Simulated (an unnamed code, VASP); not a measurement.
# Li2S: VASP beside the unnamed code, part 2 of 2

Wanted: the spread between two codes on one cell, functional and k mesh. The cell is taken from a series of VASP runs on this material, whose earlier steps may have relaxed, scaled or displaced it; both programs get it as it stands.

VASP 6.6.1 and the unnamed code.

So far. Step 4 (Side by side): The walks stopped with 0.03 GPa left in the unnamed code and -0.05 GPa in VASP; each walk ends within a tolerance, so the volume difference is uncertain by about these residues over the bulk modulus, most in soft cells.

### Step 5. The unnamed code: relaxation of cell and atoms, r2SCAN with rVV10

Level of this step: the unnamed code beside VASP: Kohn-Sham DFT, plane waves, r2SCAN with rVV10 (unnamed code).

The relaxed volume is the usual yardstick between codes: its relative difference is about their pressure difference at one cell divided by the bulk modulus. The cell compared in this pair holds 45.27 Å³, against 45.14 Å³ for the pair before.

The cell is taken from a series of VASP runs on this material, whose earlier steps may have relaxed, scaled or displaced it; both programs get it as it stands.

The input, input.yaml:

```yaml
crystal:
  lattice:
    - [0.0, 2.8286550409, 2.8286550409]
    - [2.8286550409, 0.0, 2.8286550409]
    - [2.8286550409, 2.8286550409, 0.0]
  atoms:
    - { symbol: S, position: [0.0, 0.0, 0.0] }
    - { symbol: Li, position: [0.75, 0.75, 0.75] }
    - { symbol: Li, position: [0.25, 0.25, 0.25] }
hamiltonian:
  xc: r2scan
  pseudopotentials: { kind: paw }
  dispersion: rvv10
kpoints:
  mp_grid: { grid: [12, 12, 12] }
scf:
  occupations: { method: methfessel_paxton, width: 0.15 }
relax:
  f_tol: 0.01
  max_steps: 60
  cell: { stress_tol: 0.05 }
output:
  forces: true
  stress: true
  write_density: true
  write_potential: true
  elf: true
  volumetric_format: npy
```

Started as:

```console
$ dft run input.yaml --threads 4 --pin off --max-ram 9216MiB --backend cpu --events-out ev --progress --plain --runs-dir out
```

Numbers of over 12 decimals in the logs are rounded to 6 here.

Log:

```text
[...]
Crystal: 3 atoms, lattice volume = 45.266 Å³
Basis set: ecut = 500 eV, 1139 PW (Γ), exchange–correlation on 144×144×144 points (64 copies of the dense FFT grid, shifted against one another)
Bands: 10, of which v1, the nominal top of the filled ones, is band 6 counted from 1 (5 counted from 0)
Symmetry: 48 space group operations
[...]
k-points: 72 of 1728
[...]
--- Band table (eV; the first three rows and the last of 72) ---
[...]
--- Relaxed structure (3 steps of the walk, 3 accepted, 1 SCFs on fresh bases) ---
[...]
cell:  # Å, volume = 45.6276 Å³
    - [0, 2.836172, 2.836172]
    - [2.836172, 0, 2.836172]
    - [2.836172, 2.836172, 0]
  atoms:
    - { symbol: S, position: [0, 0, 0] }
    - { symbol: Li, position: [0.750000, 0.750000, 0.750000] }
    - { symbol: Li, position: [0.25, 0.25, 0.25] }
[key lines of the parts left out:]
SCF converged after 4 iterations
Free energy (F): -1319.857410 eV
Fermi energy:    4.058092 eV
P = ⅓ Tr σ = 0.0013 GPa (0.013 kbar)
```

Run time: 5.8 s. Hardware: 4 threads of Arm Neoverse V2, shared host; peak memory 0.59 GiB.

### Step 6. VASP: relaxation of cell and atoms, r2SCAN with rVV10

The same cell, functional, mesh and smearing now go to VASP, with its own data sets and cutoff.

The input, INCAR:

```
SYSTEM = Li2S
PREC = Accurate
ENCUT = 650
EDIFF = 1E-06
NELM = 100
ISMEAR = 1
SIGMA = 0.15
LREAL = .FALSE.
ALGO = Normal
METAGGA = R2SCAN
LUSE_VDW = .TRUE.
IVDW_NL = 2
BPARAM = 11.95
CPARAM = 0.0093
LASPH = .TRUE.
NBANDS = 12
LORBIT = 11
LWAVE = .FALSE.
LCHARG = .FALSE.
KPAR = 4
IBRION = 2
NSW = 50
ISIF = 3
EDIFFG = -0.006
```

The input, POSCAR:

```
Li2S
1.0
    0.0000000000      2.8286550409      2.8286550409
    2.8286550409      0.0000000000      2.8286550409
    2.8286550409      2.8286550409      0.0000000000
S Li
1 2
Direct
    0.0000000000      0.0000000000      0.0000000000
    0.7500000000      0.7500000000      0.7500000000
    0.2500000000      0.2500000000      0.2500000000
```

The input, KPOINTS:

```
Automatic mesh
0
Gamma
12 12 12
0 0 0
```

Potentials, in the order of the species: S and Li_sv (PBE family, release 64).

Started as:

```console
$ mpirun -np 4 vasp_std
```

Log:

```text
[banner, memory and clock lines left out]
running    4 mpi-ranks, on    1 nodes
[...]
|                                                                             |
|               ----> ADVICE to this user running VASP <----                  |
|                                                                             |
|     You have switched on vdW-DFT.                                           |
|     This routine was written and supplied by Jiri Klimes. We recommend      |
|     that you carefully read and cite the following publications:            |
|       J. Klimes, D.R. Bowler, A. Michelides                                 |
|          J. Phys.: Cond Matt. 22 022201 (2010)                              |
|       J. Klimes, D.R. Bowler, A. Michelides                                 |
|          Phys. Rev. B. 83, 195131 (2011)                                    |
|     and references therein.                                                 |
|                                                                             |

[...]
DAV:  12    -0.170624856856E+02    0.23169E-03   -0.69944E-04  1916   0.209E-01    0.508E-02
Total rVV10 correction in eV:      0.3190822    12.4651792
Total rVV10 correction in eV:      0.3190822    12.4651792
Total rVV10 correction in eV:      0.3190822    12.4651792
Total rVV10 correction in eV:      0.3190822    12.4651792
DAV:  13    -0.170624866982E+02   -0.10125E-05   -0.33870E-05  2236   0.485E-02    0.346E-02
Total rVV10 correction in eV:      0.3190848    12.4651792
Total rVV10 correction in eV:      0.3190848    12.4651792
Total rVV10 correction in eV:      0.3190848    12.4651792
Total rVV10 correction in eV:      0.3190848    12.4651792
DAV:  14    -0.170624869354E+02   -0.23718E-06   -0.16201E-06  1924   0.106E-02
Total rVV10 correction in eV:      0.3190648    12.4651792
Total rVV10 correction in eV:      0.3190648    12.4651792
Total rVV10 correction in eV:      0.3190648    12.4651792
Total rVV10 correction in eV:      0.3190648    12.4651792
Total rVV10 correction in eV:      0.3190529    12.4651792
Total rVV10 correction in eV:      0.3190529    12.4651792
Total rVV10 correction in eV:      0.3190529    12.4651792
Total rVV10 correction in eV:      0.3190529    12.4651792
   1 F= -.17062487E+02 E0= -.17062830E+02  d E =-.170625E+02
[...]
reached required accuracy - stopping structural energy minimisation
```

OUTCAR, selected parts (step 6):

```text
  Total        0.0087323      0.0087323      0.0087323      0.0000000     -0.0000000      0.0000000
  in kB        0.3090790      0.3090790      0.3090790      0.0000000     -0.0000000      0.0000000
  external PRESSURE =       0.3090790 kB  Pullay stress =       0.0000000 kB

 POSITION                                       TOTAL-FORCE (eV/Angst)
 -----------------------------------------------------------------------------------
      0.00000      0.00000      0.00000         0.000000      0.000000      0.000000
      4.24298      4.24298      4.24298        -0.000000     -0.000000     -0.000000
      1.41433      1.41433      1.41433         0.000000      0.000000      0.000000
 -----------------------------------------------------------------------------------
    total drift:                                0.000000      0.000000      0.000000

  FREE ENERGIE OF THE ION-ELECTRON SYSTEM (eV)
  ---------------------------------------------------
  free  energy   TOTEN  =       -17.0624869354 eV

  energy  without entropy=      -17.0635169929  energy(sigma->0) =      -17.06283029

[... 2 parts as in an earlier step ...]

[... 2 further parts left out ...]
[key lines of the parts left out:]
E-fermi :   1.3577
```

### Step 7. Comparison

What differs besides the data sets and the points named for the pairs above, as far as they apply: VASP keeps PBE cores, the unnamed code makes them for the functional; the cutoff is 500 eV in the unnamed code and 650 eV in VASP. Total energies have different zeros and are not compared.

The two programs side by side:

```
                                         quantity  unnamed  VASP  difference
                                      volume (Å³)   45.63  45.27     +0.80 %
edge a after relaxation, in the typed setting (Å)   4.011  4.000     +0.27 %
```

The walks stopped with 0.00 GPa left in the unnamed code and 0.03 GPa in VASP; each walk ends within a tolerance, so the volume difference is uncertain by about these residues over the bulk modulus, most in soft cells.

### Step 8. Results

| Quantity | Value |
| --- | --- |
| difference in volume (relaxation of cell and atoms, PBEsol) | 0.093 % |
| difference in volume (relaxation of cell and atoms, r2SCAN with rVV10) | 0.80 % |

**Reading.** The difference in volume is 0.80 % (relaxation of cell and atoms, r2SCAN with rVV10), within the 1.2 % picked in this series as the mark of a large difference, as far as the stopping tolerances let one tell. Such differences can come from data sets, numerical settings and the points named under the comparisons, not from the functional's error against experiment.

[Lines on the potential files, build, host, timing and source positions are cut from VASP's logs without a mark.]

[Logs are printed without paths, hosts, clocks, repeated set-up lines and the standing remarks that a program may print on its own settings, such as how far it seeks lower states.]

[Hosts, paths, dates, database ids (printed as entryN), source tags and the programs' standing remarks are cut or masked in the printed files.]
